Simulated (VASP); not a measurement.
# SnAs (Fm-3m) in VASP: further runs

Runs on SnAs. Level: PBEsol. Tasks: relaxation of cell and atoms.

Everything below comes from runs of VASP 6.6.1. Logs are shortened: lines on timing, memory, paths and dates and some standing lists are left out, and cuts for length are marked.

## (1) The cell of the first run

It takes space group Fm-3m (No. 225, cubic). Conventional cell: a = 5.714 Å, b = 5.714 Å, c = 5.714 Å, α = 90.00°, β = 90.00°, γ = 90.00°. Within 3.8 Å of Sn (site symmetry m-3m) lie 6 As at 2.86 Å. Within 3.8 Å of As (site symmetry m-3m) lie 6 Sn at 2.86 Å.

## (2) Relaxation of cell and atoms, PBEsol, target pressure 4 GPa, at which the enthalpy is minimised

The input, INCAR:

```
PREC = Accurate
ENCUT = 600
EDIFF = 1E-6
ISMEAR = -1
SIGMA = 0.05
LREAL = False
LASPH = True
NELM = 100
ALGO = Normal
ISIF = 3
LWAVE = False
LCHARG = False
GGA = PS
IBRION = 2
NSW = 100
EDIFFG = -0.002
PSTRESS = 40.0
```

The input, KPOINTS:

```
Automatic mesh
0
Gamma
  14 14 14
```

The input, POSCAR:

```
SnAs
1.0
    0.0000000000      2.8568505622      2.8568505622
    2.8568505622      0.0000000000      2.8568505622
    2.8568505622      2.8568505622      0.0000000000
Sn As
1 1
Direct
    0.0000000000      0.0000000000      0.0000000000
    0.5000000000      0.5000000000      0.5000000000
```

Potentials or basis: VASP PAW PBE potentials, release 64 (Sn_d, As).

Started as:

```sh
cat potpaw_PBE.64/Sn_d/POTCAR potpaw_PBE.64/As/POTCAR > POTCAR
mpirun -np 1 vasp_std > vasp.out
```

OUTCAR:

```text
PREC = Accurate
   ENCUT = 600
   EDIFF = 1E-6
   ISMEAR = -1
   LREAL = False
   LASPH = True
   NELM = 100
   ISIF = 3
   GGA = PS
   IBRION = 2
   NSW = 100
   EDIFFG = -0.002
   PSTRESS = 40.0

 ion  position               nearest neighbor table
   1  0.000  0.000  0.000-   2 2.86   2 2.86   2 2.86   2 2.86   2 2.86   2 2.86
   2  0.500  0.500  0.500-   1 2.86   1 2.86   1 2.86   1 2.86   1 2.86   1 2.86

  LATTYP: Found a face centered cubic cell.
 ALAT       =     5.7137011244

  Lattice vectors:

 A1 = (   0.0000000000,   2.8568505622,   2.8568505622)
 A2 = (   2.8568505622,   0.0000000000,   2.8568505622)
 A3 = (   2.8568505622,   2.8568505622,   0.0000000000)

Analysis of symmetry for initial positions (statically):
=====================================================================
 Subroutine PRICEL returns:
 Original cell was already a primitive cell.

 Routine SETGRP: Setting up the symmetry group for a
 face centered cubic supercell.

 Subroutine GETGRP returns: Found 48 space group operations
 (whereof 48 operations were pure point group operations)
 out of a pool of 48 trial point group operations.

The static configuration has the point symmetry O_h .

Analysis of symmetry for dynamics (positions and initial velocities):
=====================================================================
 Subroutine PRICEL returns:
 Original cell was already a primitive cell.

 Routine SETGRP: Setting up the symmetry group for a
 face centered cubic supercell.

 Subroutine GETGRP returns: Found 48 space group operations
 (whereof 48 operations were pure point group operations)
 out of a pool of 48 trial point group operations.

The dynamic configuration has the point symmetry O_h .

 Subroutine INISYM returns: Found 48 space group operations
 (whereof 48 operations are pure point group operations),
 and found     1 'primitive' translations

----------------------------------------------------------------------------------------

                                     Primitive cell

  volume of cell :      46.6329

  direct lattice vectors                    reciprocal lattice vectors
     0.000000000  2.856850562  2.856850562    -0.175017905  0.175017905  0.175017905
     2.856850562  0.000000000  2.856850562     0.175017905 -0.175017905  0.175017905
     2.856850562  2.856850562  0.000000000     0.175017905  0.175017905 -0.175017905

  length of vectors
     4.040196811  4.040196811  4.040196811     0.303139904  0.303139904  0.303139904

  position of ions in fractional coordinates (direct lattice)
     0.000000000  0.000000000  0.000000000
     0.500000000  0.500000000  0.500000000

  ion indices of the primitive-cell ions
   primitive index   ion index
                 1           1
                 2           2

----------------------------------------------------------------------------------------

 KPOINTS: Automatic mesh

Automatic generation of k-mesh.
 Grid dimensions read from file:
 generate k-points for:   14   14   14

 Generating k-lattice:

  Cartesian coordinates                     Fractional coordinates (reciprocal lattice)
    -0.012501279  0.012501279  0.012501279     0.071428571  0.000000000  0.000000000
     0.012501279 -0.012501279  0.012501279     0.000000000  0.071428571  0.000000000
     0.012501279  0.012501279 -0.012501279     0.000000000  0.000000000  0.071428571

  Length of vectors
     0.021652850  0.021652850  0.021652850

  Shift w.r.t. Gamma in fractional coordinates (k-lattice)
     0.000000000  0.000000000  0.000000000

 Subroutine IBZKPT returns following result:
 ===========================================

 Found    104 irreducible k-points:

 Following reciprocal coordinates:
            Coordinates               Weight
  0.000000  0.000000  0.000000      1.000000
  0.071429  0.000000  0.000000      8.000000
  0.142857  0.000000  0.000000      8.000000
  0.214286  0.000000  0.000000      8.000000
  0.285714  0.000000  0.000000      8.000000
  0.357143  0.000000  0.000000      8.000000
[... 16 lines left out ...]
  0.214286  0.142857  0.000000     24.000000
  0.285714  0.142857  0.000000     24.000000
 [... further k-points ...]
   k-points           NKPTS =    104   k-points in BZ     NKDIM =    104   number of bands    NBANDS=     13
   number of dos      NEDOS =    301   number of ions     NIONS =      2
   total plane-waves  NPLWV =  32768
   dimension x,y,z NGX =    32 NGY =   32 NGZ =   32
   dimension x,y,z NGXF=    64 NGYF=   64 NGZF=   64
   ions per type =               1   1
   NGX,Y,Z   is equivalent  to a cutoff of  13.17, 13.17, 13.17 a.u.
   NGXF,Y,Z  is equivalent  to a cutoff of  26.33, 26.33, 26.33 a.u.
 SYSTEM =  unknown system
   PREC   = accura    normal or accurate (medium, high low for compatibility)
   ISTART =      0    job   : 0-new  1-cont  2-samecut
   ICHARG =      2    charge: 1-file 2-atom 10-const
   ISPIN  =      1    spin polarized calculation?
   LNONCOLLINEAR =      F non collinear calculations
   LSORBIT =      F    spin-orbit coupling
   LASPH  =      T    aspherical Exc in radial PAW
   ENCUT  =  600.0 eV  44.10 Ry    6.64 a.u.   8.07  8.07  8.07*2*pi/ulx,y,z
   NELM   =    100;   NELMIN=  2; NELMDL= -5     # of ELM steps
   EDIFF  = 0.1E-05   stopping-criterion for ELM
   LREAL  =      F    real-space projection
   EDIFFG = -.2E-02   stopping-criterion for IOM
   NSW    =    100    number of steps for IOM
   IBRION =      2    ionic relax: 0-MD 1-quasi-New 2-CG
   NFREE  =      1    steps in history (QN), initial steepest desc. (CG)
   ISIF   =      3    stress and relaxation
   ISYM   =      2    0-nonsym 1-usesym 2-fastsym
   POTIM  = 0.5000    time-step for ionic-motion
   TEBEG  =    0.0;   TEEND  =   0.0 temperature during run
   PSTRESS=   40.0 pullay stress
   NELECT =      19.0000    total number of electrons
   NUPDOWN=      -1.0000    fix difference up-down
   EMIN   =  10.00;   EMAX   =-10.00  energy-range for DOS
   EFERMI =   0.00;   METHOD = LEGACY
   ISMEAR =    -1;   SIGMA  =   0.05  broadening in eV -4-tet -1-fermi 0-gaus
   EFERMI_NEDOS =   21; number of points for ismear=-14 and -15
   IALGO  =     38    algorithm
   IMIX   =      4    mixing-type and parameters
     AMIX     =   0.40;   BMIX     =  1.00
     AMIX_MAG =   1.60;   BMIX_MAG =  1.00
  volume/ion in A,a.u.               =      23.32       157.35
  Fermi-wavevector in a.u.,A,eV,Ry     =   1.213655  2.293475 20.040810  1.472958
  Thomas-Fermi vector in A             =   2.349100
   LORBIT       =      0    0 simple, 1 ext, 2 COOP (PROOUT), +10 PAW based schemes
   GGA     = PS    functional components
   LHFCALC =     F    Hartree Fock is set to
   AEXX    =    0.0000 exact exchange contribution
   IVDW    =     0    specifies the selected vdW correction
   LEPSILON=     F    determine dielectric tensor
   LRPA    =     F    only Hartree local field effects (RPA)
 conjugate gradient relaxation of ions
 non-spin polarized calculation
  energy-cutoff  :      600.00
  volume of cell :       46.63
 maximum number of plane-waves:      1588
   NGX = 17   NGY = 17   NGZ = 17

--------------------------------------- Ionic step        1  -------------------------------------------

 number of electron      19.0000007 magnetization

 Free energy of the ion-electron system (eV)
  ---------------------------------------------------
  ext. energy  EPLUGINS =         0.00000000
  ---------------------------------------------------
  free energy    TOTEN  =        -9.54989642 eV

  energy without entropy =       -9.54642902  energy(sigma->0) =       -9.54816272

------------------------ aborting loop because EDIFF is reached ----------------------------------------

  FORCE on cell =-STRESS in cart. coord.  units (eV):
  Direction    XX          YY          ZZ          XY          YZ          ZX
  --------------------------------------------------------------------------------------
  -------------------------------------------------------------------------------------
  Total        0.0226029      0.0226029      0.0226029      0.0000000      0.0000000     -0.0000000
  in kB        0.7765743      0.7765743      0.7765743      0.0000000      0.0000000     -0.0000000
  external PRESSURE =     -39.2234257 kB  Pullay stress =      40.0000000 kB
[... 61 lines left out ...]
  enthalpy is  TOTEN    =        -8.3959465080 eV   P V=        1.0706812780

--------------------------------------- Ionic step        3  -------------------------------------------

 number of electron      19.0000000 magnetization

 Free energy of the ion-electron system (eV)
  ---------------------------------------------------
  ext. energy  EPLUGINS =         0.00000000
  ---------------------------------------------------
  free energy    TOTEN  =        -9.52366133 eV

  energy without entropy =       -9.52044597  energy(sigma->0) =       -9.52205365

 E-fermi :   7.5593     XC(G=0): -10.7045

 val. band max:        7.4384492677   @ k =   0.2143   0.2143   0.0000
 cond. band min:       7.5834096515   @ k =  -0.4286   0.1429   0.0000
 fundamental gap:      0.1449603838
 Fermi energy:         7.5592835846

 k-point     1 :       0.0000    0.0000    0.0000
  band No.  band energies     occupation
      1     -13.9347      2.00000
      2     -13.9347      2.00000
      3     -13.9207      2.00000
      4     -13.9207      2.00000
      5     -13.9207      2.00000
      6      -6.0589      2.00000
      7       5.2602      2.00000
      8       6.3963      2.00000
      9       6.3963      2.00000
     10       6.3963      2.00000
     11      13.2600      0.00000
     12      13.2600      0.00000
     13      13.2600      0.00000
[... 353 lines left out ...]
 k-point    24 :       0.2857    0.1429    0.0000
  band No.  band energies     occupation
      1     -13.9545      2.00000
      2     -13.9340      2.00000
      3     -13.9236      2.00000
      4     -13.9057      2.00000
      5     -13.9024      2.00000
      6      -5.1260      2.00000
      7       1.7965      2.00000
      8       5.4912      2.00000
      9       5.7595      2.00000
     10       7.7419      0.05052
     11      10.4572      0.00000
     12      12.0173      0.00000
     13      12.3641      0.00000

 [... further k-points ...]

------------------------ aborting loop because EDIFF is reached ----------------------------------------

  FORCE on cell =-STRESS in cart. coord.  units (eV):
  Direction    XX          YY          ZZ          XY          YZ          ZX
  --------------------------------------------------------------------------------------
  -------------------------------------------------------------------------------------
  Total        1.1098129      1.1098129      1.1098129     -0.0000000     -0.0000000     -0.0000000
  in kB       39.9758834     39.9758834     39.9758834     -0.0000000     -0.0000000     -0.0000000
  external PRESSURE =      -0.0241166 kB  Pullay stress =      40.0000000 kB
[... 17 lines left out ...]
  FREE ENERGIE OF THE ION-ELECTRON SYSTEM (eV)
  ---------------------------------------------------
  free  energy   TOTEN  =        -9.5236613256 eV

  energy  without entropy=       -9.5204459668  energy(sigma->0) =       -9.52205365

  enthalpy is  TOTEN    =        -8.4131788828 eV   P V=        1.1104824428

 reached required accuracy - stopping structural energy minimisation
```

It took 48 s on 1 thread of Intel Xeon 6975P-C (Granite Rapids), shared host; peak memory 0.25 GiB.

What came out:

```
Free energy                                                : -9.5237 eV
Relaxed volume                                             : 22.24 Å³/atom
Relaxed cell                                               : a = 3.977 Å, b = 3.977 Å, c = 3.977 Å, α = 60.00°, β = 60.00°, γ = 60.00°
Space group after relaxing (to 0.1 Å)                      : Fm-3m (No. 225)
Energy change on relaxing (the run minimises the enthalpy) : +13.1 meV/atom
Ionic steps                                                : 3
Pressure after relaxing                                    : 4.0 GPa
Band gap on the k mesh                                     : zero (an odd number of electrons rules out a gap without spin polarisation)
```

Step by step:
| step | energy change (eV) | largest force (eV/Å) | pressure (GPa) | volume (Å³) |
| --- | --- | --- | --- | --- |
| 1 | 0.0000 | 0.0000 | 0.08 | 46.63 |
| 2 | 0.0833 | 0.0000 | 7.63 | 42.89 |
| 3 | 0.0262 | 0.0000 | 4.00 | 44.48 |

Final structure:
```yaml
crystal:
  lattice:
    - [0.00000, 2.81219, 2.81219]
    - [2.81219, 0.00000, 2.81219]
    - [2.81219, 2.81219, 0.00000]
  atoms:
    - { symbol: Sn, position: [0.00000, 0.00000, 0.00000] }
    - { symbol: As, position: [0.50000, 0.50000, 0.50000] }
```

Caveat: the cell is relaxed towards a set pressure, so the run minimises the enthalpy, not the energy; the PAW data sets were made with another functional, which shifts forces and pressure a little; spin-orbit coupling is left out, which moves the levels of the heavy elements; an odd number of electrons without spin polarisation forces a metal; a magnetic or distorted state may lie lower.

## (3) Relaxation of cell and atoms, PBEsol, target pressure 7 GPa, at which the enthalpy is minimised

The input, INCAR:

```
ALGO     = Normal         # electronic algorithm
EDIFF    = 1E-7           # SCF threshold, eV
EDIFFG   = -0.002         # ionic threshold
ENCUT    = 600            # plane-wave cutoff, eV
GGA      = PS             # functional
IBRION   = 2              # ionic algorithm
ISIF     = 3              # what is computed and relaxed
ISMEAR   = -1             # smearing method
LASPH    = T              # aspherical terms in the spheres
LCHARG   = F              # write CHGCAR
LREAL    = F              # projectors in reciprocal space
LWAVE    = F              # write WAVECAR
NELM     = 60             # most SCF steps
NSW      = 100            # ionic steps
PREC     = Accurate       # precision mode
PSTRESS  = 70.0         
SIGMA    = 0.05           # smearing width, eV
```

The input, KPOINTS:

```
k-points
0
Gamma
  14 14 14
```

POSCAR is that of step 2.

Potentials or basis: VASP PAW PBE potentials, release 64 (Sn_d, As).

Started as:

```sh
cat potpaw_PBE.64/Sn_d/POTCAR potpaw_PBE.64/As/POTCAR > POTCAR
mpirun -np 1 vasp_std > vasp.out
```

Wall time 89 s (1 thread of Intel Xeon 6975P-C (Granite Rapids), shared host); peak memory 0.25 GiB.

Results (log left out):

```
Free energy                                                : -9.4778 eV
Relaxed volume                                             : 21.56 Å³/atom
Relaxed cell                                               : a = 3.936 Å, b = 3.936 Å, c = 3.936 Å, α = 60.00°, β = 60.00°, γ = 60.00°
Space group after relaxing (to 0.1 Å)                      : Fm-3m (No. 225)
Energy change on relaxing (the run minimises the enthalpy) : +36.1 meV/atom
Ionic steps                                                : 6
Pressure after relaxing                                    : 7.0 GPa
Band gap on the k mesh                                     : zero (an odd number of electrons rules out a gap without spin polarisation)
```

The path:
```tsv
step	energy change (eV)	largest force (eV/Å)	pressure (GPa)	volume (Å³)
1	0.0000	0.0000	0.08	46.63
2	0.2778	0.0000	15.76	40.16
3	0.0704	0.0000	6.90	43.17
4	0.0733	0.0000	7.10	43.10
5	0.0701	0.0000	6.89	43.18
6	0.0721	0.0000	7.01	43.13
```

Final structure:
```
CELL_PARAMETERS angstrom
0.00000 2.78344 2.78344
2.78344 0.00000 2.78344
2.78344 2.78344 0.00000
ATOMIC_POSITIONS crystal
Sn 0.00000 0.00000 0.00000
As 0.50000 0.50000 0.50000
```

Levels at points of the mesh, in eV from the Fermi level:
```csv
k point,band 7,band 8,band 9,band 10,band 11,band 12
"(0.00, 0.00, 0.00)",-2.08,-1.23,-1.23,-1.23,5.82,5.82
"(0.50, 0.00, 0.00)",-9.01,-0.71,-0.71,0.88,1.30,1.30
"(0.50, 0.50, 0.00)",-6.46,-5.52,-3.68,-3.68,2.41,8.15
```

Caveat: the cell is relaxed towards a set pressure, so the run minimises the enthalpy, not the energy; the PAW data sets were made with another functional, which shifts forces and pressure a little; spin-orbit coupling is left out, which moves the levels of the heavy elements; an odd number of electrons without spin polarisation forces a metal; a magnetic or distorted state may lie lower.

The gap in the log of VASP goes by the Fermi energy; the results here count the filled bands.